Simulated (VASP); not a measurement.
# TaRu (P4/mmm) in VASP: a series of runs

TaRu is run at these levels: PBEsol; tasks: single point.

Program: VASP 6.6.1. These are calculated values, not measurements. Logs are shortened: lines on timing, memory, paths and dates and some standing lists are left out, and cuts for length are marked.

## 1. The cell of the first run

It takes space group P4/mmm (No. 123, tetragonal). The conventional cell has a = 2.920 Å, b = 2.920 Å, c = 3.796 Å, α = 90.00°, β = 90.00°, γ = 90.00°. Ta (site symmetry 4/mmm) has 8 Ru at 2.80 Å and 6 Ta at 2.92 to 3.80 Å within 3.8 Å. Within 3.8 Å of Ru (site symmetry 4/mmm) lie 8 Ta at 2.80 Å and 6 Ru at 2.92 to 3.80 Å.

## 2. Single point, PBEsol

Input file INCAR:

```
ALGO = Fast
EDIFF = 1E-6
ENCUT = 520
GGA = PS
ISIF = 2
ISMEAR = 0
LASPH = T
LCHARG = F
LREAL = F
LWAVE = F
NBANDS = 20
NELM = 60
PREC = Accurate
SIGMA = 0.15
```

Input file KPOINTS:

```
k-points
0
Gamma
  16 16 16
```

Input file POSCAR:

```
TaRu
1.0
    2.9201216624      0.0000000000      0.0000000000
    0.0000000000      2.9201216624      0.0000000000
    0.0000000000      0.0000000000      3.7961581611
Ta Ru
1 1
Direct
    0.5000000000      0.5000000000      0.5000000000
    0.0000000000      0.0000000000      0.0000000000
```

Potentials or basis: VASP PAW PBE potentials, release 64 (Ta_pv, Ru_pv).

The run is started by

```sh
> cat potpaw_PBE.64/Ta_pv/POTCAR potpaw_PBE.64/Ru_pv/POTCAR > POTCAR
> mpirun -np 1 vasp_std > vasp.out
```

OUTCAR:

```text
EDIFF = 1E-6
   ENCUT = 520
   GGA = PS
   ISIF = 2
   ISMEAR = 0
   LASPH = T
   LREAL = F
   NELM = 60
   PREC = Accurate

 ion  position               nearest neighbor table
   1  0.500  0.500  0.500-   2 2.80   2 2.80   2 2.80   2 2.80   2 2.80   2 2.80   2 2.80   2 2.80

   2  0.000  0.000  0.000-   1 2.80   1 2.80   1 2.80   1 2.80   1 2.80   1 2.80   1 2.80   1 2.80

  LATTYP: Found a simple tetragonal cell.
 ALAT       =     2.9201216624
 C/A-ratio  =     1.3000000000

  Lattice vectors:

 A1 = (   2.9201216624,   0.0000000000,   0.0000000000)
 A2 = (   0.0000000000,   2.9201216624,   0.0000000000)
 A3 = (   0.0000000000,   0.0000000000,   3.7961581611)

Analysis of symmetry for initial positions (statically):
=====================================================================
 Subroutine PRICEL returns:
 Original cell was already a primitive cell.

 Routine SETGRP: Setting up the symmetry group for a
 simple tetragonal supercell.

 Subroutine GETGRP returns: Found 16 space group operations
 (whereof 16 operations were pure point group operations)
 out of a pool of 16 trial point group operations.

The static configuration has the point symmetry D_4h.

Analysis of symmetry for dynamics (positions and initial velocities):
=====================================================================
 Subroutine PRICEL returns:
 Original cell was already a primitive cell.

 Routine SETGRP: Setting up the symmetry group for a
 simple tetragonal supercell.

 Subroutine GETGRP returns: Found 16 space group operations
 (whereof 16 operations were pure point group operations)
 out of a pool of 16 trial point group operations.

The dynamic configuration has the point symmetry D_4h.

 Subroutine INISYM returns: Found 16 space group operations
 (whereof 16 operations are pure point group operations),
 and found     1 'primitive' translations

----------------------------------------------------------------------------------------

                                     Primitive cell

  volume of cell :      32.3703

  direct lattice vectors                    reciprocal lattice vectors
     2.920121662  0.000000000  0.000000000     0.342451485  0.000000000  0.000000000
     0.000000000  2.920121662  0.000000000     0.000000000  0.342451485  0.000000000
     0.000000000  0.000000000  3.796158161     0.000000000  0.000000000  0.263424219

  length of vectors
     2.920121662  2.920121662  3.796158161     0.342451485  0.342451485  0.263424219

  position of ions in fractional coordinates (direct lattice)
     0.500000000  0.500000000  0.500000000
     0.000000000  0.000000000  0.000000000

  ion indices of the primitive-cell ions
   primitive index   ion index
                 1           1
                 2           2

----------------------------------------------------------------------------------------

 KPOINTS: k-points

Automatic generation of k-mesh.
 Grid dimensions read from file:
 generate k-points for:   16   16   16

 Generating k-lattice:

  Cartesian coordinates                     Fractional coordinates (reciprocal lattice)
     0.021403218  0.000000000  0.000000000     0.062500000  0.000000000  0.000000000
     0.000000000  0.021403218  0.000000000     0.000000000  0.062500000  0.000000000
     0.000000000  0.000000000  0.016464014     0.000000000  0.000000000  0.062500000

  Length of vectors
     0.021403218  0.021403218  0.016464014

  Shift w.r.t. Gamma in fractional coordinates (k-lattice)
     0.000000000  0.000000000  0.000000000

 Subroutine IBZKPT returns following result:
 ===========================================

 Found    405 irreducible k-points:

 Following reciprocal coordinates:
            Coordinates               Weight
  0.000000  0.000000  0.000000      1.000000
  0.062500  0.000000  0.000000      4.000000
  0.125000  0.000000  0.000000      4.000000
  0.187500  0.000000  0.000000      4.000000
  0.250000  0.000000  0.000000      4.000000
  0.312500  0.000000  0.000000      4.000000
[... 16 lines left out ...]
  0.437500  0.125000  0.000000      8.000000
  0.500000  0.125000  0.000000      4.000000
 [... further k-points ...]
   k-points           NKPTS =    405   k-points in BZ     NKDIM =    405   number of bands    NBANDS=     20
   number of dos      NEDOS =    301   number of ions     NIONS =      2
   total plane-waves  NPLWV =  16128
   dimension x,y,z NGX =    24 NGY =   24 NGZ =   28
   dimension x,y,z NGXF=    48 NGYF=   48 NGZF=   56
   ions per type =               1   1
   NGX,Y,Z   is equivalent  to a cutoff of  13.66, 13.66, 12.26 a.u.
   NGXF,Y,Z  is equivalent  to a cutoff of  27.33, 27.33, 24.52 a.u.
 SYSTEM =  unknown system
   PREC   = accura    normal or accurate (medium, high low for compatibility)
   ISTART =      0    job   : 0-new  1-cont  2-samecut
   ICHARG =      2    charge: 1-file 2-atom 10-const
   ISPIN  =      1    spin polarized calculation?
   LNONCOLLINEAR =      F non collinear calculations
   LSORBIT =      F    spin-orbit coupling
   LASPH  =      T    aspherical Exc in radial PAW
   ENCUT  =  520.0 eV  38.22 Ry    6.18 a.u.   5.43  5.43  7.06*2*pi/ulx,y,z
   NELM   =     60;   NELMIN=  2; NELMDL= -5     # of ELM steps
   EDIFF  = 0.1E-05   stopping-criterion for ELM
   LREAL  =      F    real-space projection
   EDIFFG = 0.1E-04   stopping-criterion for IOM
   NSW    =      0    number of steps for IOM
   IBRION =     -1    ionic relax: 0-MD 1-quasi-New 2-CG
   NFREE  =      0    steps in history (QN), initial steepest desc. (CG)
   ISIF   =      2    stress and relaxation
   ISYM   =      2    0-nonsym 1-usesym 2-fastsym
   POTIM  = 0.5000    time-step for ionic-motion
   TEBEG  =    0.0;   TEEND  =   0.0 temperature during run
   PSTRESS=    0.0 pullay stress
   NELECT =      25.0000    total number of electrons
   NUPDOWN=      -1.0000    fix difference up-down
   EMIN   =  10.00;   EMAX   =-10.00  energy-range for DOS
   EFERMI =   0.00;   METHOD = LEGACY
   ISMEAR =     0;   SIGMA  =   0.15  broadening in eV -4-tet -1-fermi 0-gaus
   EFERMI_NEDOS =   21; number of points for ismear=-14 and -15
   IALGO  =     68    algorithm
   IMIX   =      4    mixing-type and parameters
     AMIX     =   0.40;   BMIX     =  1.00
     AMIX_MAG =   1.60;   BMIX_MAG =  1.00
  volume/ion in A,a.u.               =      16.19       109.22
  Fermi-wavevector in a.u.,A,eV,Ry     =   1.502010  2.838387 30.695199  2.256033
  Thomas-Fermi vector in A             =   2.613306
   LORBIT       =      0    0 simple, 1 ext, 2 COOP (PROOUT), +10 PAW based schemes
   GGA     = PS    functional components
   LHFCALC =     F    Hartree Fock is set to
   AEXX    =    0.0000 exact exchange contribution
   IVDW    =     0    specifies the selected vdW correction
   LEPSILON=     F    determine dielectric tensor
   LRPA    =     F    only Hartree local field effects (RPA)
 non-spin polarized calculation
 RMM-DIIS sequential band-by-band and
 Gauss-broadening in eV      SIGMA  =   0.15
  energy-cutoff  :      520.00
  volume of cell :       32.37
 maximum number of plane-waves:       894
 NGX is ok and might be reduce to    24
   NGX = 11   NGY = 11   NGZ = 15

 number of electron      25.0000011 magnetization

 Free energy of the ion-electron system (eV)
  ---------------------------------------------------
  ext. energy  EPLUGINS =         0.00000000
  ---------------------------------------------------
  free energy    TOTEN  =       -23.05392780 eV

  energy without entropy =      -23.02503529  energy(sigma->0) =      -23.03948155

 E-fermi :   8.3157     XC(G=0): -13.2608

 val. band max:        8.3152436168   @ k =   0.4375   0.0625   0.0625
 cond. band min:       8.3174227426   @ k =   0.3750   0.1875   0.3125
 fundamental gap:      0.0021791258
 Fermi energy:         8.3157221026

 k-point     1 :       0.0000    0.0000    0.0000
  band No.  band energies     occupation
      1     -34.0175      2.00000
      2     -33.8245      2.00000
      3     -33.8245      2.00000
      4     -26.0188      2.00000
      5     -25.7194      2.00000
      6     -25.7194      2.00000
[... 12 lines left out ...]
     19      19.6154      0.00000
     20      19.6154      0.00000

 k-point     2 :       0.0625    0.0000    0.0000
  band No.  band energies     occupation
      1     -34.0159      2.00000
      2     -33.8340      2.00000
      3     -33.8235      2.00000
      4     -26.0177      2.00000
      5     -25.7467      2.00000
      6     -25.7174      2.00000
[... 12 lines left out ...]
     19      19.1702      0.00000
     20      19.9451      0.00000

 k-point     3 :       0.1250    0.0000    0.0000
  band No.  band energies     occupation
      1     -34.0114      2.00000
      2     -33.8609      2.00000
      3     -33.8208      2.00000
      4     -26.0145      2.00000
      5     -25.8241      2.00000
      6     -25.7120      2.00000
[... 12 lines left out ...]
     19      18.1757      0.00000
     20      20.8126      0.00000

 k-point     4 :       0.1875    0.0000    0.0000
  band No.  band energies     occupation
      1     -34.0046      2.00000
      2     -33.9010      2.00000
      3     -33.8167      2.00000
      4     -26.0098      2.00000
      5     -25.9381      2.00000
      6     -25.7039      2.00000
[... 12 lines left out ...]
     19      17.0546      0.00000
     20      22.0027      0.00000

 k-point     5 :       0.2500    0.0000    0.0000
  band No.  band energies     occupation
      1     -33.9965      2.00000
      2     -33.9481      2.00000
      3     -33.8119      2.00000
      4     -26.0701      2.00000
      5     -26.0042      2.00000
      6     -25.6943      2.00000
[... 12 lines left out ...]
     19      18.4156      0.00000
     20      19.4228      0.00000
[... 353 lines left out ...]
      6     -25.7825      2.00000
[... 12 lines left out ...]
     19      19.9282      0.00000
     20      21.3238      0.00000

 k-point    22 :       0.3750    0.1250    0.0000
  band No.  band energies     occupation
      1     -34.0314      2.00000
      2     -33.9773      2.00000
      3     -33.8403      2.00000
      4     -26.2924      2.00000
      5     -25.9836      2.00000
      6     -25.7729      2.00000
[... 12 lines left out ...]
     19      21.2092      0.00000
     20      21.3371      0.00000

 k-point    23 :       0.4375    0.1250    0.0000
  band No.  band energies     occupation
      1     -34.0577      2.00000
      2     -33.9730      2.00000
      3     -33.8377      2.00000
      4     -26.3624      2.00000
      5     -25.9796      2.00000
      6     -25.7665      2.00000
[... 12 lines left out ...]
     19      19.4186      0.00000
     20      21.1998      0.00000

 k-point    24 :       0.5000    0.1250    0.0000
  band No.  band energies     occupation
      1     -34.0669      2.00000
      2     -33.9715      2.00000
      3     -33.8368      2.00000
      4     -26.3869      2.00000
      5     -25.9783      2.00000
      6     -25.7643      2.00000
[... 12 lines left out ...]
     19      21.1300      0.00000
     20      22.2193      0.00000

 [... further k-points ...]
[... 5 lines left out ...]
  --------------------------------------------------------------------------------------
  -------------------------------------------------------------------------------------
  Total       -1.0760155     -1.0760155     -4.1568179      0.0000000      0.0000000      0.0000000
  in kB      -53.2577633    -53.2577633   -205.7431516      0.0000000      0.0000000      0.0000000
  external PRESSURE =    -104.0862261 kB  Pullay stress =       0.0000000 kB

 VOLUME and BASIS-vectors are now :
 -----------------------------------------------------------------------------
  energy-cutoff  :      520.00
  volume of cell :       32.37
      direct lattice vectors                 reciprocal lattice vectors
     2.920121662  0.000000000  0.000000000     0.342451485  0.000000000  0.000000000
     0.000000000  2.920121662  0.000000000     0.000000000  0.342451485  0.000000000
     0.000000000  0.000000000  3.796158161     0.000000000  0.000000000  0.263424219

 POSITION                                       TOTAL-FORCE (eV/Angst)
 -----------------------------------------------------------------------------------
      1.46006      1.46006      1.89808         0.000000      0.000000      0.000000
      0.00000      0.00000      0.00000         0.000000      0.000000      0.000000
 -----------------------------------------------------------------------------------
    total drift:                                0.000000      0.000000     -0.000000

  FREE ENERGIE OF THE ION-ELECTRON SYSTEM (eV)
  ---------------------------------------------------
  free  energy   TOTEN  =       -23.0539277987 eV

  energy  without entropy=      -23.0250352917  energy(sigma->0) =      -23.03948155
```

Wall time 6 min (1 thread of AMD EPYC 7R13, shared host); peak memory 0.33 GiB.

What came out:

```
Free energy            : -23.0539 eV
Pressure               : -10.4 GPa
Band gap on the k mesh : zero (an odd number of electrons rules out a gap without spin polarisation)
```

Caveat: the stress differs along the axes, from -21 to -5 GPa; the PAW data sets were made with another functional, which shifts forces and pressure a little; spin-orbit coupling is left out, which moves the levels of the heavy elements.

## 3. Single point, PBEsol

Input file INCAR:

```
  ALGO = Fast
  EDIFF = 1E-6
  ENCUT = 520
  GGA = PS
  ISIF = 2
  ISMEAR = 0
  LASPH = True
  LCHARG = False
  LREAL = False
  LWAVE = False
  NBANDS = 20
  NELM = 60
  PREC = Accurate
  SIGMA = 0.15
```

KPOINTS is that of step 2.

Input file POSCAR:

```
TaRu
1.0
    3.2768215243      0.0000000000      0.0000000000
    0.0000000000      3.2768215243      0.0000000000
    0.0000000000      0.0000000000      3.0146758023
Ta Ru
1 1
Direct
    0.5000000000      0.5000000000      0.5000000000
    0.0000000000      0.0000000000      0.0000000000
```

Potentials or basis: VASP PAW PBE potentials, release 64 (Ta_pv, Ru_pv).

The run is started by

```sh
> cat potpaw_PBE.64/Ta_pv/POTCAR potpaw_PBE.64/Ru_pv/POTCAR > POTCAR
> mpirun -np 1 vasp_std > vasp.out
```

Wall time 4.5 min (1 thread of AMD EPYC 7R13, shared host); peak memory 0.33 GiB.

It converged, with:

| Property | Result |
| --- | --- |
| Free energy | -23.2049 eV |
| Pressure | -10.7 GPa |
| Band gap on the k mesh | zero (an odd number of electrons rules out a gap without spin polarisation) |

Stress tensor (GPa, compression positive):
```
-12.15   0.00   0.00
  0.00 -12.15   0.00
  0.00   0.00  -7.65
```

Levels at points of the mesh, in eV from the Fermi level:
```tsv
k point	band 8	band 9	band 10	band 11	band 12	band 13	band 14	band 15	band 16	band 17
(0.00, 0.00, 0.00)	-5.73	-5.54	-2.65	-1.83	-1.83	0.49	1.66	4.17	4.17	4.24
(0.50, 0.00, 0.00)	-4.66	-3.71	-2.33	-2.28	-1.74	-1.01	-0.09	0.52	0.89	2.67
(0.50, 0.50, 0.00)	-5.63	-3.17	-3.17	-0.46	-0.43	0.25	0.25	0.84	3.66	4.42
(0.00, 0.00, 0.50)	-4.22	-3.46	-2.41	-2.41	-1.88	-1.39	-0.39	-0.39	1.88	2.10
(0.50, 0.00, 0.50)	-5.73	-4.10	-4.09	-0.33	0.88	0.90	0.93	2.05	4.18	4.56
(0.50, 0.50, 0.50)	-3.66	-3.31	-2.96	-2.96	-2.39	-0.32	0.11	3.96	4.50	7.25
```

Caveat: the cell stands under tension; the PAW data sets were made with another functional, which shifts forces and pressure a little; spin-orbit coupling is left out, which moves the levels of the heavy elements.
